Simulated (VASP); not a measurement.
# Ta2O5 (P1) in VASP: notebook

Runs on Ta2O5. Level: PBEsol. Tasks: single point.

Program: VASP 6.6.1. These are calculated values, not measurements. Logs are shortened: lines on timing, memory, paths and dates and some standing lists are left out, and cuts for length are marked.

## 1. The cell of the first run

The typed cell holds 14 atoms: a = 3.901 Å, b = 3.901 Å, c = 11.721 Å, α = 92.32°, β = 92.32°, γ = 81.18°.

## 2. Single point, PBEsol (the distance across one plane changed)

INCAR

```
PREC = Accurate
ENCUT = 520
EDIFF = 1E-6
ISMEAR = 0
SIGMA = 0.05
LREAL = F
LASPH = T
NELM = 60
ALGO = Normal
ISIF = 2
LWAVE = F
LCHARG = F
GGA = PS
NBANDS = 65
```

KPOINTS

```
Automatic mesh
0
Gamma
  7 7 3
```

POSCAR

```
Ta2O5
1.0
   -2.9621467470      2.5380406705     -0.0166874688
   -2.9621467470     -2.5380406705     -0.0166874688
    0.5582180969      0.0000000000     11.7079012564
Ta O
4 10
Direct
    0.9050482937      0.9852937286      0.6365052796
    0.4117991999      0.4920446348      0.2005828109
    0.4921865983      0.5724320332      0.8176448913
   -0.0010624954      0.0791829395      0.3817224227
    0.6802693810      0.0893006869      0.7931100492
    0.1870202872      0.5960515931      0.3571875806
    0.2360464712      0.3653710116      0.0541478031
    0.7292955650      0.8586201054      0.4900702717
    0.9663424447      0.5111378823      0.7270750854
    0.4730933509      0.0178887885      0.2911526168
    0.1256111278      0.2549356682      0.5281574305
    0.6323620341      0.7616865745      0.0922349619
    0.3881796401      0.7972109460      0.6610401216
    0.8949305463      0.3039618522      0.2251176530
```

Potentials or basis: VASP PAW PBE potentials, release 64 (Ta_pv, O).

On the command line:

```bash
$ cat potpaw_PBE.64/Ta_pv/POTCAR potpaw_PBE.64/O/POTCAR > POTCAR
$ mpirun -np 1 vasp_std > vasp.out
```

OUTCAR:

```text
PREC = Accurate
   ENCUT = 520
   EDIFF = 1E-6
   ISMEAR = 0
   LREAL = F
   LASPH = T
   NELM = 60
   ISIF = 2
   GGA = PS

 ion  position               nearest neighbor table
   1  0.905  0.985  0.637-   8 1.90  13 1.93  11 1.98   5 2.06   9 2.15  13 2.28   9 2.31   4 3.07
                             3 3.32   3 3.33   3 3.33
   2  0.412  0.492  0.201-   7 1.90  14 1.93  12 1.98   6 2.06  10 2.15  14 2.28  10 2.31   4 3.32
                             4 3.33   4 3.33
   3  0.492  0.572  0.818-   5 1.93  13 2.06   9 2.15   5 2.28   9 2.31   1 3.32   1 3.33   1 3.33

   4  0.999  0.079  0.382-  11 1.90   6 1.93   8 1.98  14 2.06  10 2.15   6 2.28  10 2.31   1 3.07
                             2 3.32   2 3.33   2 3.33
   5  0.680  0.089  0.793-   3 1.93   1 2.06   3 2.28
   6  0.187  0.596  0.357-   4 1.93   2 2.06   4 2.28
   7  0.236  0.365  0.054-   2 1.90
   8  0.729  0.859  0.490-   1 1.90   4 1.98
   9  0.966  0.511  0.727-   1 2.15   3 2.15   1 2.31   3 2.31
  10  0.473  0.018  0.291-   2 2.15   4 2.15   2 2.31   4 2.31
  11  0.126  0.255  0.528-   4 1.90   1 1.98
  12  0.632  0.762  0.092-   2 1.98
  13  0.388  0.797  0.661-   1 1.93   3 2.06   1 2.28
  14  0.895  0.304  0.225-   2 1.93   4 2.06   2 2.28

  LATTYP: Found a base centered monoclinic cell.
 ALAT       =     5.9243875033
 B/A-ratio  =     0.8568111620
 C/A-ratio  =     1.9784663421
 COS(beta)  =    -0.0532509842

  Lattice vectors:

 A1 = (  -2.9621467470,   2.5380406705,  -0.0166874688)
 A2 = (  -2.9621467470,  -2.5380406705,  -0.0166874688)
 A3 = (   0.5582180969,   0.0000000000,  11.7079012564)

Analysis of symmetry for initial positions (statically):
=====================================================================
 Subroutine PRICEL returns:
 Original cell was already a primitive cell.

 Routine SETGRP: Setting up the symmetry group for a
 base centered monoclinic supercell.

 Subroutine GETGRP returns: Found  1 space group operations
 (whereof  1 operations were pure point group operations)
 out of a pool of  4 trial point group operations.

The static configuration has the point symmetry C_1 .

Analysis of symmetry for dynamics (positions and initial velocities):
=====================================================================
 Subroutine PRICEL returns:
 Original cell was already a primitive cell.

 Routine SETGRP: Setting up the symmetry group for a
 base centered monoclinic supercell.

 Subroutine GETGRP returns: Found  1 space group operations
 (whereof  1 operations were pure point group operations)
 out of a pool of  4 trial point group operations.

The dynamic configuration has the point symmetry C_1 .

 Subroutine INISYM returns: Found  1 space group operations
 (whereof  1 operations are pure point group operations),
 and found     1 'primitive' translations

----------------------------------------------------------------------------------------

                                     Primitive cell

  volume of cell :     175.9939

  direct lattice vectors                    reciprocal lattice vectors
    -2.962146747  2.538040671 -0.016687469    -0.168841850  0.197002359  0.008050168
    -2.962146747 -2.538040671 -0.016687469    -0.168841850 -0.197002359  0.008050168
     0.558218097  0.000000000 11.707901256    -0.000481306  0.000000000  0.085435353

  length of vectors
     3.900800209  3.900800209 11.721201273     0.259581018  0.259581018  0.085436708

  position of ions in fractional coordinates (direct lattice)
     0.905048294  0.985293729  0.636505280
     0.411799200  0.492044635  0.200582811
     0.492186598  0.572432033  0.817644891
     0.998937505  0.079182940  0.381722423
     0.680269381  0.089300687  0.793110049
     0.187020287  0.596051593  0.357187581
     0.236046471  0.365371012  0.054147803
     0.729295565  0.858620105  0.490070272
     0.966342445  0.511137882  0.727075085
     0.473093351  0.017888789  0.291152617
     0.125611128  0.254935668  0.528157431
     0.632362034  0.761686574  0.092234962
     0.388179640  0.797210946  0.661040122
     0.894930546  0.303961852  0.225117653

  ion indices of the primitive-cell ions
[... 27 lines left out ...]
    -0.024120264  0.028143194  0.001150024     0.142857143  0.000000000 -0.000000000
    -0.024120264 -0.028143194  0.001150024     0.000000000  0.142857143 -0.000000000
    -0.000160435  0.000000000  0.028478451     0.000000000  0.000000000  0.333333333

  Length of vectors
     0.037083003  0.037083003  0.028478903

  Shift w.r.t. Gamma in fractional coordinates (k-lattice)
     0.000000000  0.000000000  0.000000000

 Subroutine IBZKPT returns following result:
 ===========================================

 Found     74 irreducible k-points:

 Following reciprocal coordinates:
            Coordinates               Weight
  0.000000  0.000000  0.000000      1.000000
  0.142857  0.000000  0.000000      2.000000
 -0.000000 -0.142857 -0.000000      2.000000
  0.285714  0.000000  0.000000      2.000000
 -0.000000 -0.285714 -0.000000      2.000000
  0.428571  0.000000  0.000000      2.000000
[... 16 lines left out ...]
 -0.285714  0.285714  0.000000      2.000000
  0.428571  0.428571  0.000000      2.000000
 [... further k-points ...]
   k-points           NKPTS =     74   k-points in BZ     NKDIM =     74   number of bands    NBANDS=     65
   number of dos      NEDOS =    301   number of ions     NIONS =     14
   total plane-waves  NPLWV =  81000
   dimension x,y,z NGX =    30 NGY =   30 NGZ =   90
   dimension x,y,z NGXF=    60 NGYF=   60 NGZF=  180
   ions per type =               4  10
   NGX,Y,Z   is equivalent  to a cutoff of  12.79, 12.79, 12.77 a.u.
   NGXF,Y,Z  is equivalent  to a cutoff of  25.57, 25.57, 25.53 a.u.
 SYSTEM =  unknown system
   PREC   = accura    normal or accurate (medium, high low for compatibility)
   ISTART =      0    job   : 0-new  1-cont  2-samecut
   ICHARG =      2    charge: 1-file 2-atom 10-const
   ISPIN  =      1    spin polarized calculation?
   LNONCOLLINEAR =      F non collinear calculations
   LSORBIT =      F    spin-orbit coupling
   LASPH  =      T    aspherical Exc in radial PAW
   ENCUT  =  520.0 eV  38.22 Ry    6.18 a.u.   7.25  7.25 21.79*2*pi/ulx,y,z
   NELM   =     60;   NELMIN=  2; NELMDL= -5     # of ELM steps
   EDIFF  = 0.1E-05   stopping-criterion for ELM
   LREAL  =      F    real-space projection
   EDIFFG = 0.1E-04   stopping-criterion for IOM
   NSW    =      0    number of steps for IOM
   IBRION =     -1    ionic relax: 0-MD 1-quasi-New 2-CG
   NFREE  =      0    steps in history (QN), initial steepest desc. (CG)
   ISIF   =      2    stress and relaxation
   ISYM   =      2    0-nonsym 1-usesym 2-fastsym
   POTIM  = 0.5000    time-step for ionic-motion
   TEBEG  =    0.0;   TEEND  =   0.0 temperature during run
   PSTRESS=    0.0 pullay stress
   NELECT =     104.0000    total number of electrons
   NUPDOWN=      -1.0000    fix difference up-down
   EMIN   =  10.00;   EMAX   =-10.00  energy-range for DOS
   EFERMI =   0.00;   METHOD = LEGACY
   ISMEAR =     0;   SIGMA  =   0.05  broadening in eV -4-tet -1-fermi 0-gaus
   EFERMI_NEDOS =   21; number of points for ismear=-14 and -15
   IALGO  =     38    algorithm
   IMIX   =      4    mixing-type and parameters
     AMIX     =   0.40;   BMIX     =  1.00
     AMIX_MAG =   1.60;   BMIX_MAG =  1.00
  volume/ion in A,a.u.               =      12.57        84.83
  Fermi-wavevector in a.u.,A,eV,Ry     =   1.373789  2.596085 25.678232  1.887297
  Thomas-Fermi vector in A             =   2.499274
   LORBIT       =      0    0 simple, 1 ext, 2 COOP (PROOUT), +10 PAW based schemes
   GGA     = PS    functional components
   LHFCALC =     F    Hartree Fock is set to
   AEXX    =    0.0000 exact exchange contribution
   IVDW    =     0    specifies the selected vdW correction
   LEPSILON=     F    determine dielectric tensor
   LRPA    =     F    only Hartree local field effects (RPA)
 non-spin polarized calculation
 Gauss-broadening in eV      SIGMA  =   0.05
  energy-cutoff  :      520.00
  volume of cell :      175.99
 maximum number of plane-waves:      4760
 NGX is ok and might be reduce to    30
   NGX = 15   NGY = 15   NGZ = 43

 number of electron     103.9999997 magnetization

 Free energy of the ion-electron system (eV)
  ---------------------------------------------------
  ext. energy  EPLUGINS =         0.00000000
  ---------------------------------------------------
  free energy    TOTEN  =      -129.78279171 eV

  energy without entropy =     -129.77333159  energy(sigma->0) =     -129.77806165

 E-fermi :   3.4027     XC(G=0): -10.9375

 val. band max:        3.4021283686   @ k =   0.4286   0.0000   0.3333
 cond. band min:       3.4200742309   @ k =  -0.2857  -0.4286  -0.0000
 fundamental gap:      0.0179458623
 Fermi energy:         3.4026764511

 k-point     1 :       0.0000    0.0000    0.0000
  band No.  band energies     occupation
      1     -33.7486      2.00000
      2     -33.5859      2.00000
      3     -33.4543      2.00000
      4     -33.1935      2.00000
      5     -33.1541      2.00000
      6     -33.0419      2.00000
[... 1597 lines left out ...]
     63       7.1253      0.00000
     64       7.4028      0.00000

 [... further k-points ...]

 [bands above 64 left out]

------------------------ aborting loop because EDIFF is reached ----------------------------------------

  FORCE on cell =-STRESS in cart. coord.  units (eV):
  Direction    XX          YY          ZZ          XY          YZ          ZX
  --------------------------------------------------------------------------------------
  -------------------------------------------------------------------------------------
  Total       -3.4856821     -3.0626474    -11.5720116      0.1473441     -1.5357880     -1.0088328
  in kB      -31.7322473    -27.8811100   -105.3469378      1.3413617    -13.9811960     -9.1840083
  external PRESSURE =     -54.9867650 kB  Pullay stress =       0.0000000 kB

 VOLUME and BASIS-vectors are now :
 -----------------------------------------------------------------------------
  energy-cutoff  :      520.00
  volume of cell :      175.99
      direct lattice vectors                 reciprocal lattice vectors
    -2.962146747  2.538040671 -0.016687469    -0.168841850  0.197002359  0.008050168
    -2.962146747 -2.538040671 -0.016687469    -0.168841850 -0.197002359  0.008050168
     0.558218097  0.000000000 11.707901256    -0.000481306  0.000000000  0.085435353

 POSITION                                       TOTAL-FORCE (eV/Angst)
 -----------------------------------------------------------------------------------
     -5.24416     -0.20367      7.42060        -0.122337     -0.408816     -2.043206
     -2.56535     -0.20367      2.33332        -0.363595     -0.354546     -2.823275
     -2.69713     -0.20367      9.55514        -0.686041     -0.087002     -1.678942
     -2.98047      2.33437      4.45118        -0.083399      0.033360     -2.224454
     -1.83685      1.49990      9.27281         0.777859     -0.660961      2.512538
     -2.12019     -1.03814      4.16885         0.147516     -0.359099      0.695096
     -1.75126     -0.32823      0.62392        -0.626620      0.119375     -0.433228
     -4.43007     -0.32823      5.71120         0.257377      0.060795      1.105161
     -3.97065      1.15533      8.48787        -0.013370      0.149137      1.805863
     -1.29183      1.15533      3.40059        -0.021718      0.226084      0.636185
     -0.83241     -0.32823      6.17726        -0.080042     -0.043038      1.384147
     -4.07789     -0.32823      1.05661         0.840019     -0.313886     -0.410720
     -3.14230     -1.03814      7.71961         0.113860      0.912207      1.012783
     -3.42563      1.49990      2.61565        -0.139509      0.726391      0.462051
 -----------------------------------------------------------------------------------
    total drift:                               -0.000347      0.000524      0.000323

  FREE ENERGIE OF THE ION-ELECTRON SYSTEM (eV)
  ---------------------------------------------------
  free  energy   TOTEN  =      -129.7827917120 eV

  energy  without entropy=     -129.7733315930  energy(sigma->0) =     -129.77806165
```

Wall time 13 min (1 thread of Intel Xeon 6975P-C (Granite Rapids), shared host); peak memory 0.68 GiB.

Results:

```yaml
Free_energy: -129.7828 eV
Pressure: -5.5 GPa
Largest_force: 2.869 eV/Å
Band_gap_on_the_k_mesh: zero (bands 52 and 53 overlap by 0.09 eV)
```

Forces in eV/Å, atoms in the order of the input:
```
Ta  -0.122 -0.409 -2.043
Ta  -0.364 -0.355 -2.823
Ta  -0.686 -0.087 -1.679
Ta  -0.083  0.033 -2.224
O    0.778 -0.661  2.513
O    0.148 -0.359  0.695
O   -0.627  0.119 -0.433
O    0.257  0.061  1.105
O   -0.013  0.149  1.806
O   -0.022  0.226  0.636
O   -0.080 -0.043  1.384
O    0.840 -0.314 -0.411
O    0.114  0.912  1.013
O   -0.140  0.726  0.462
```

Caveat: the cell differs from its parent crystal (the distance across one plane changed); the stress differs along the axes, from -11 to -3 GPa; the PAW data sets were made with another functional, which shifts forces and pressure a little; spin-orbit coupling is left out, which moves the levels of the heavy elements.

## 3. Single point, PBEsol (the distance across one plane changed)

INCAR

```
SYSTEM = Ta2O5
  ALGO = Normal
  EDIFF = 1E-6
  ENCUT = 520
  GGA = PS
  ISIF = 2
  ISMEAR = 0
  LASPH = .TRUE.
  LCHARG = .FALSE.
  LREAL = .FALSE.
  LWAVE = .FALSE.
  NBANDS = 65
  NELM = 80
  PREC = Accurate
  SIGMA = 0.05
```

KPOINTS

```
k-points
0
G
  7 7 3
  0 0 0
```

POSCAR

```
Ta2O5
1.0
   -2.9621467470      2.5380406705     -0.0166874688
   -2.9621467470     -2.5380406705     -0.0166874688
    0.5652599509      0.0000000000     10.4579210917
Ta O
4 10
Direct
    0.9130662211      0.9933116560      0.7126089875
    0.4143259008      0.4945713357      0.2245654803
    0.5024863046      0.5827317395      0.9154065439
    0.0037459842      0.0839914191      0.4273630367
    0.6902600268      0.0992913327      0.8879381952
    0.1915197065      0.6005510124      0.3998946880
    0.2367285601      0.3660531005      0.0606219813
    0.7354688804      0.8647934208      0.5486654885
    0.9755012615      0.5202966991      0.8140077657
    0.4767609412      0.0215563788      0.3259642585
    0.1322642195      0.2615887599      0.5913065357
    0.6335238991      0.7628484395      0.1032630285
    0.3965066279      0.8055379338      0.7400773362
    0.8977663076      0.3067976135      0.2520338290
```

Potentials or basis: VASP PAW PBE potentials, release 64 (Ta_pv, O).

On the command line:

```bash
$ cat potpaw_PBE.64/Ta_pv/POTCAR potpaw_PBE.64/O/POTCAR > POTCAR
$ mpirun -np 1 vasp_std > vasp.out
```

It took 16 min on 1 thread of Oxide Virtual Turin-like, shared host; peak memory 0.58 GiB.

The run converged. Its results:

```
Free energy            : -136.4061 eV
Pressure               : -4.5 GPa
Largest force          : 4.588 eV/Å
Band gap on the k mesh : 1.34 eV
```

Forces on the atoms (eV/Å):
```
Ta  -0.051 -0.165 -0.924
Ta  -0.382 -0.131 -1.568
Ta   0.096 -0.116  4.586
Ta  -0.074 -0.018 -1.223
O    0.313 -0.376  0.692
O    0.081 -0.121  0.339
O   -0.617  0.071 -2.182
O    0.204  0.015  0.524
O   -0.021  0.176  0.631
O   -0.006  0.105  0.330
O   -0.118 -0.039  0.728
O    0.604 -0.062 -2.578
O    0.034  0.368  0.373
O   -0.065  0.293  0.272
```

Stress tensor (GPa, compression positive):
```
 -1.75   0.17  -1.13
  0.17  -0.39  -0.54
 -1.13  -0.54 -11.26
```

Levels at points of the mesh, in eV from the valence-band top:
```csv
k point,band 49,band 50,band 51,band 52,band 53,band 54,band 55,band 56
"(0.00, 0.00, 0.00)",-1.69,-1.05,-0.97,-0.49,2.45,2.61,2.88,3.25
```

Caveat: the cell differs from its parent crystal (the distance across one plane changed); the stress differs along the axes, from -11 to -0 GPa; the PAW data sets were made with another functional, which shifts forces and pressure a little; spin-orbit coupling is left out, which moves the levels of the heavy elements.
